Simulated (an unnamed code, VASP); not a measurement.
**Cu2O (Cuprite): VASP beside the unnamed code**

Aim: how closely do two programs agree when they are given the same cell, functional and k mesh? The cell is taken from a series of runs on this material, whose earlier steps may have relaxed, scaled, displaced or heated it; both programs get it as it stands.

Method: plane waves, with VASP 6.6.1 beside it; PBEsol, in the unnamed code.

## Step 1: Starting point

Symmetry: Pn-3m, No. 224, cubic system. Conventional cell: a = 4.106 Å, b = 4.106 Å, c = 4.106 Å, α = 90.00°, β = 90.00°, γ = 90.00°. Nearest to O lie 4 Cu at 1.78 Å. Cu has 2 O at 1.78 Å nearest. Farther neighbours and most contacts between anions are not listed.

## Step 2: unnamed code: zone-centre phonons, PBEsol

The unnamed code runs on its PAW soft_1 files.

Second derivatives magnify differences that forces hide, and they need a tight electronic threshold.

The input, input.yaml:

```yaml
crystal:
  lattice:
    - [4.1063506576, 0.0, 0.0]
    - [0.0, 4.1063506576, 0.0]
    - [0.0, 0.0, 4.1063506576]
  atoms:
    - { symbol: O, position: [0.0, 0.0, 0.0] }
    - { symbol: O, position: [0.5, 0.5, 0.5] }
    - { symbol: Cu, position: [0.25, 0.25, 0.25] }
    - { symbol: Cu, position: [0.25, 0.75, 0.75] }
    - { symbol: Cu, position: [0.75, 0.75, 0.25] }
    - { symbol: Cu, position: [0.75, 0.25, 0.75] }
kpoints:
  mp_grid: { grid: [8, 8, 8] }
hamiltonian:
  xc: pbesol
  pseudopotentials: { kind: paw, paw: { folder: soft_1 }, xc_functional: pbe }
scf:
  occupations: { method: fixed }
output:
  eigenvalues: true
phonons:
  method: dfpt
  dielectric: true
  rigid_motions: translations
```

On the command line:

```
$ dft run input.yaml --threads 4 --pin off --max-ram 16384MiB --backend cpu --events-out ev --progress --plain --runs-dir out
```

Numbers of over 12 decimals in the logs are rounded to 6 here.

The log of the run:

```text
Engine: dft, aarch64-unknown-linux-gnu
Pseudopotentials: kind: paw
Pseudopotential: O, paw, valence charge 6, recommended cutoff 420 eV (normal), soft_1/O.paw
Pseudopotential: Cu, paw, valence charge 19, recommended cutoff 420 eV (normal), soft_1/Cu.paw
Functional definition: PBEsol
  exchange = pbesol_x
  correlation = pbesol_c
Crystal: 6 atoms, lattice volume = 69.242 Å³
Basis set: ecut = 420 eV, 1357 PW (Γ), exchange–correlation on 60×60×60 points (8 copies of the dense FFT grid, shifted against one another)
Bands: 53, of which v1, the nominal top of the filled ones, is band 44 counted from 1 (43 counted from 0)
Symmetry: 48 space group operations
k-points: 150 of 512 (irreducible under 2 space group operations, time reversal used)
Non-local potential: O, projectors of the file, l = 0: 2, l = 1: 2, l = 2: 1
Non-local potential: Cu, projectors of the file, l = 0: 3, l = 1: 2, l = 2: 3, l = 3: 1
PAW form: soft (Blöchl's): semilocal exchange-correlation on the pseudo side does not see the compensation charge
PAW frozen core: O, regenerated for the run's functional, and the local potential with it (the file was generated under x = pbe(κ = 0.804, μ = 0.219515), c = pbe(β = 0.066725))
PAW frozen core: Cu, regenerated for the run's functional, and the local potential with it (the file was generated under x = pbe(κ = 0.804, μ = 0.219515), c = pbe(β = 0.066725))
PAW one-centre angular grid: O, 110 points (default); XC on 64 Gauss nodes
PAW one-centre angular grid: Cu, 590 points (default); XC on 64 Gauss nodes
Initial density: superposition of atomic densities (chi_scale 0.1, normalization cell, long waves kept (reshape's long-wave potential 0.00 eV rms))
Initial wavefunctions: pseudopotential atomic-orbital guess
Functional: x = pbesol(κ = 0.804, μ = 0.123457), c = pbesol(β = 0.046)
SCF iter   1: F=—  HF=-27473.964419 eV  |F-HF|=—  |Δ(HF+E_count)|=         —  Δρ=9.40e-2  dr2=3.01e0  ethr=3.10e-3  ⟨swp⟩=4.0  Hψ=21438  notcnv=0  defer=798
preconditioner: auto → Resta (q_TF=auto, 2.840 Å⁻¹)  ε∞=11.1  [insulator: Δε(μ)=0.082 eV  Ē_g=10.508 eV  n_scr=26 (ndim 8)  ℏωp=33.4 eV  f_vac=0.000  ε∞_Penn≈11.1]
SCF iter   2: F=—  HF=-27473.834837 eV  |F-HF|=—  |Δ(HF+E_count)|=   1.30e-1  Δρ=2.79e-2  dr2=1.96e-1  ethr=3.10e-3  ⟨swp⟩=2.0  Hψ=13132  notcnv=0  defer=857
SCF iter   3: F=—  HF=-27473.866392 eV  |F-HF|=—  |Δ(HF+E_count)|=   3.16e-2  Δρ=4.55e-2  dr2=7.78e-1  ethr=2.23e-4  ⟨swp⟩=2.0  Hψ=14494  notcnv=0  defer=951
SCF iter   4: F=—  HF=-27473.745472 eV  |F-HF|=—  |Δ(HF+E_count)|=   1.21e-1  Δρ=5.11e-3  dr2=1.02e-2  ethr=2.23e-4  ⟨swp⟩=2.9  Hψ=15881  notcnv=0  defer=1009
SCF iter   5: F=—  HF=-27473.741155 eV  |F-HF|=—  |Δ(HF+E_count)|=   4.32e-3  Δρ=2.52e-3  dr2=2.53e-3  ethr=1.16e-5  ⟨swp⟩=2.0  Hψ=13812  notcnv=0  defer=1036
SCF iter   6: F=—  HF=-27473.744579 eV  |F-HF|=—  |Δ(HF+E_count)|=   3.42e-3  Δρ=9.17e-4  dr2=5.44e-4  ethr=2.87e-6  ⟨swp⟩=2.0  Hψ=11712  notcnv=0  defer=1035
SCF iter   7: F=—  HF=-27473.744554 eV  |F-HF|=—  |Δ(HF+E_count)|=   2.54e-5  Δρ=2.77e-4  dr2=3.73e-5  ethr=6.18e-7  ⟨swp⟩=2.7  Hψ=11030  notcnv=0  defer=531
SCF iter   8: F=—  HF=-27473.744563 eV  |F-HF|=—  |Δ(HF+E_count)|=   9.31e-6  Δρ=8.04e-5  dr2=2.71e-6  ethr=4.24e-8  ⟨swp⟩=2.1  Hψ=11295  notcnv=0  defer=452
SCF iter   9: F=—  HF=-27473.744562 eV  |F-HF|=—  |Δ(HF+E_count)|=   1.28e-6  Δρ=9.34e-6  dr2=5.37e-8  ethr=3.08e-9  ⟨swp⟩=2.1  Hψ=9845  notcnv=0  defer=452
SCF iter  10: F=—  HF=-27473.744562 eV  |F-HF|=—  |Δ(HF+E_count)|=   1.15e-8  Δρ=5.02e-6  dr2=1.46e-8  ethr=6.10e-11  ⟨swp⟩=2.4  Hψ=11388  notcnv=0  defer=452
SCF iter  11: F=—  HF=-27473.744562 eV  |F-HF|=—  |Δ(HF+E_count)|=  4.22e-10  Δρ=4.64e-7  dr2=1.48e-10  ethr=1.65e-11  ⟨swp⟩=2.3  Hψ=10093  notcnv=0  defer=452
SCF iter  12: F=-27473.744562 eV  HF=-27473.744562 eV  |F-HF|=2.55e-11  |Δ(HF+E_count)|=  5.82e-11  Δρ=1.67e-7  dr2=9.95e-12  ethr=1.00e-12  ⟨swp⟩=10.9  Hψ=39615  notcnv=0
SCF 1 converged in 12 iterations: F = -27473.744562 eV  dr2 = 9.95e-12
  greatest PAW one-centre occupation: 1.000 electrons in one spin orbital (limit 2), on the Cu atom at site 5 (counted from 0), in its partial waves of l = 0
DFPT response loops at Γ: preconditioner auto → Resta (q_TF=auto, 2.840 Å⁻¹)  ε∞=9.0 (no band partly filled); β = 1.00, the filter's whole step (`scf.mixing.beta` (0.50) is not read by the response loops at its default; to damp them type it under 1.00, their step now; it binds the ground state too); Broyden in place of MSR1
── the response to a field inside a basis, on 12×12×12 k-points: an SCF that follows is theirs, and a resumed run solves both again ──
Bands: 45, of which v1, the nominal top of the filled ones, is band 44 counted from 1 (43 counted from 0)
k-points: 56
Initial density: handed on by an earlier stage of this run
Initial wavefunctions: pseudopotential atomic-orbital guess (no wavefunctions were taken with the density)
Eigensolver: Dense (56 Hₖ)
SCF iter   1: F=—  HF=-27473.671312 eV  |F-HF|=—  |Δ(HF+E_count)|=         —  Δρ=3.33e-4  dr2=2.40e-5  ethr=1.00e-1
preconditioner: auto → Resta (q_TF=auto, 2.840 Å⁻¹)  ε∞=26.1  [insulator: Δε(μ)=0.784 eV  Ē_g=6.665 eV  n_scr=26 (ndim 8)  ℏωp=33.4 eV  f_vac=0.007  ε∞_Penn≈26.1]
SCF iter   2: F=—  HF=-27473.671351 eV  |F-HF|=—  |Δ(HF+E_count)|=   3.85e-5  Δρ=8.40e-4  dr2=2.49e-4  ethr=2.72e-8
SCF iter   3: F=—  HF=-27473.671364 eV  |F-HF|=—  |Δ(HF+E_count)|=   1.30e-5  Δρ=3.55e-4  dr2=4.22e-5  ethr=2.72e-8
SCF iter   4: F=—  HF=-27473.671321 eV  |F-HF|=—  |Δ(HF+E_count)|=   4.30e-5  Δρ=6.29e-5  dr2=6.31e-7  ethr=2.72e-8
SCF iter   5: F=—  HF=-27473.671325 eV  |F-HF|=—  |Δ(HF+E_count)|=   4.74e-6  Δρ=2.24e-5  dr2=2.23e-7  ethr=7.17e-10
SCF iter   6: F=-27473.671325 eV  HF=-27473.671325 eV  |F-HF|=9.28e-9  |Δ(HF+E_count)|=   7.04e-8  Δρ=1.05e-5  dr2=4.45e-8  ethr=2.54e-10
SCF 1 converged in 6 iterations: F = -27473.671325 eV  dr2 = 4.45e-8
DFPT response loops at Γ: preconditioner auto → Resta (q_TF=auto, 2.840 Å⁻¹)  ε∞=8.7 (no band partly filled); β = 1.00, the filter's whole step (`scf.mixing.beta` (0.50) is not read by the response loops at its default; to damp them type it under 1.00, their step now; it binds the ground state too); Broyden in place of MSR1
WARN: field response: ε∞ stands inside a basis, on 12×12×12 points; the force constants stand on the 8×8×8 k-mesh, whose period is 7.95 times the interband length at k = (0.0000, 0.0000, 0.0000), direct gap 0.740 eV, under 14: take them and everything formed from them as unconverged, and compare with a denser kpoints.mp_grid
SCF converged after 12 iterations
Free energy (F): -27473.744562 eV
Harris-Foulkes:  -27473.744562 eV  (|F-HF|=2.55e-11)
Internal energy: -27473.744562 eV  (E = F + TS)
E sigma→0 (E₀):  -27473.744562 eV
Fermi energy:    12.564417 eV
--- Per-component energies (eV) ---
  E_band       = -1728.296227
  E_kinetic    = 1386.464047
  E_local      = -20773.290642  (includes V_loc(G=0)·N_el)
  E_nonlocal   = 3690.116860
  E_hartree    = 8781.238347
  E_xc         = -412.646036
  E_vxc        = -533.054824  (∫ρ·V_xc dr)
  E_paw        = -7437.894097  (= ΣΔE_a)
  E_vpaw       = -3061.012553  (= ΣTr[D̂ρ^β])
  E_aug_tail   = 0.004694  (compensation charges beyond the density's cutoff)
  E_ewald      = -12708.633122
  E_core_change = 0.895386  (= ΣΔE_core)
  E_smearing   = -0.000000  (= −TS)
  E_closure    = 0.000000  (closes the sum)
  Σ components = -27473.744562   (vs F -27473.744562, Δ=0.00e0)
--- Band table (eV; the first three rows and the last of 150) ---
  k-point 0: bands = [... 40 lower, 10.7360, 12.5644, 12.5644, 12.5644, 13.3046, 13.3046, 13.3395, 21.0948, ... 5 higher]
  k-point 1: bands = [... 40 lower, 10.7168, 11.7356, 12.5180, 12.5180, 13.4786, 13.6101, 14.2028, 20.7032, ... 5 higher]
  k-point 2: bands = [... 40 lower, 10.7345, 10.8437, 12.3848, 12.3848, 13.8750, 14.3760, 15.1548, 19.6492, ... 5 higher]
  k-point 149: bands = [... 40 lower, 11.4437, 11.8990, 11.8990, 11.8990, 14.7500, 14.7500, 14.7500, 17.7998, ... 5 higher]
--- Phonons (Γ-DFPT): 2 representative perturbations + reference, on 150 of 512 k-points (Σ response iterations 8) ---
  k mesh reduced under 2 symmetry operations, with k and −k counted as one. Each operation leaves every solved perturbation unchanged. A smaller set is not considered because the run solves the response to a homogeneous field
  ASR residual: 8.866e-5 → 0.000e0 eV/Å²; symmetrization residual: 1.302e-6 eV/Å²
  ASR residual per site (eV/Å²): 5.36e-5 5.36e-5 8.87e-5 8.87e-5 8.87e-5 8.87e-5
  Γ frequencies (cm⁻¹): 0.00 0.00 0.00 56.81 56.81 56.81 92.89 92.89 131.05 131.05 131.05 413.12 605.35 605.35 605.35 743.82 743.82 743.82
  ε∞ (high-frequency dielectric tensor):
       11.175988    -0.000000     0.000000
       -0.000000    11.175988     0.000000
        0.000000     0.000000    11.175988
  ε⁰ (static dielectric tensor: ions relaxed, cell fixed):
       12.631640     0.000000     0.000000
        0.000000    12.631640     0.000000
        0.000000     0.000000    12.631640
  ε⁰ − ε∞ (ionic part):
        1.455653     0.000000     0.000000
        0.000000     1.455653     0.000000
        0.000000     0.000000     1.455653
  softest optical mode at Γ: 56.81 cm⁻¹; the repairs (sum rule, projections) moved no ω² at Γ by more than (1.14 cm⁻¹)²
  Born effective charges Z* (e; rows j = field, columns β = displacement):
    site 0:
        -1.75081    0.00000    0.00000
         0.00000   -1.75081    0.00000
         0.00000    0.00000   -1.75081
    site 1:
        -1.75081    0.00000    0.00000
         0.00000   -1.75081   -0.00000
         0.00000    0.00000   -1.75081
    site 2:
         0.87541    0.35194    0.35194
         0.35194    0.87541    0.35194
         0.35194    0.35194    0.87541
    site 3:
         0.87541   -0.35194   -0.35194
        -0.35194    0.87541    0.35194
        -0.35194    0.35194    0.87541
    site 4:
         0.87541    0.35194   -0.35194
         0.35194    0.87541   -0.35194
        -0.35194   -0.35194    0.87541
    site 5:
[...]
Z* charge neutrality: 2.848e-3 e pre-enforcement
  solved inside a basis spanned on kpoints, on 12×12×12 k-points transformed towards the longest dipole: ε∞ is read to err by 4.3e-2, Z* by 2.0e-2 e (field_mesh: kpoints solves on kpoints); Z* is corrected for what the basis lacks
  optical modes at Γ without the LO–TO term, one row a degenerate level:
      ω (cm⁻¹)  modes    IR ((D/Å)²/amu)
[...]
optical modes at Γ + LO–TO along q̂ = [1.0000, 0.0000, 0.0000]:
      ω (cm⁻¹)  modes    IR ((D/Å)²/amu)
[...]
optical modes at Γ + LO–TO along q̂ = [0.0000, 1.0000, 0.0000]:
      ω (cm⁻¹)  modes    IR ((D/Å)²/amu)
[...]
optical modes at Γ + LO–TO along q̂ = [0.0000, 0.0000, 1.0000]:
      ω (cm⁻¹)  modes    IR ((D/Å)²/amu)
         56.81      3             0.0000
         92.89      2             0.0000
        131.05      2             1.0144
        136.03      1             0.4595
        413.12      1             0.0000
        605.35      3             0.0000
        743.82      2            19.6120
        761.82      1             9.8537
```

Elapsed: 2.3 min, on 4 threads of Arm Neoverse V1, shared host; peak memory 2.3 GiB.

[end of part 1 of 3]

[Lines on the potential files, build, host, timing and source positions are cut from VASP's logs without a mark.]

[Logs are printed without paths, hosts, clocks, repeated set-up lines and the standing remarks that a program may print on its own settings, such as how far it seeks lower states.]

[Hosts, paths, dates, database ids (printed as entryN), source tags and the programs' standing remarks are cut or masked in the printed files.]

[VASP runs that did not converge can be left out without a line of their own.]
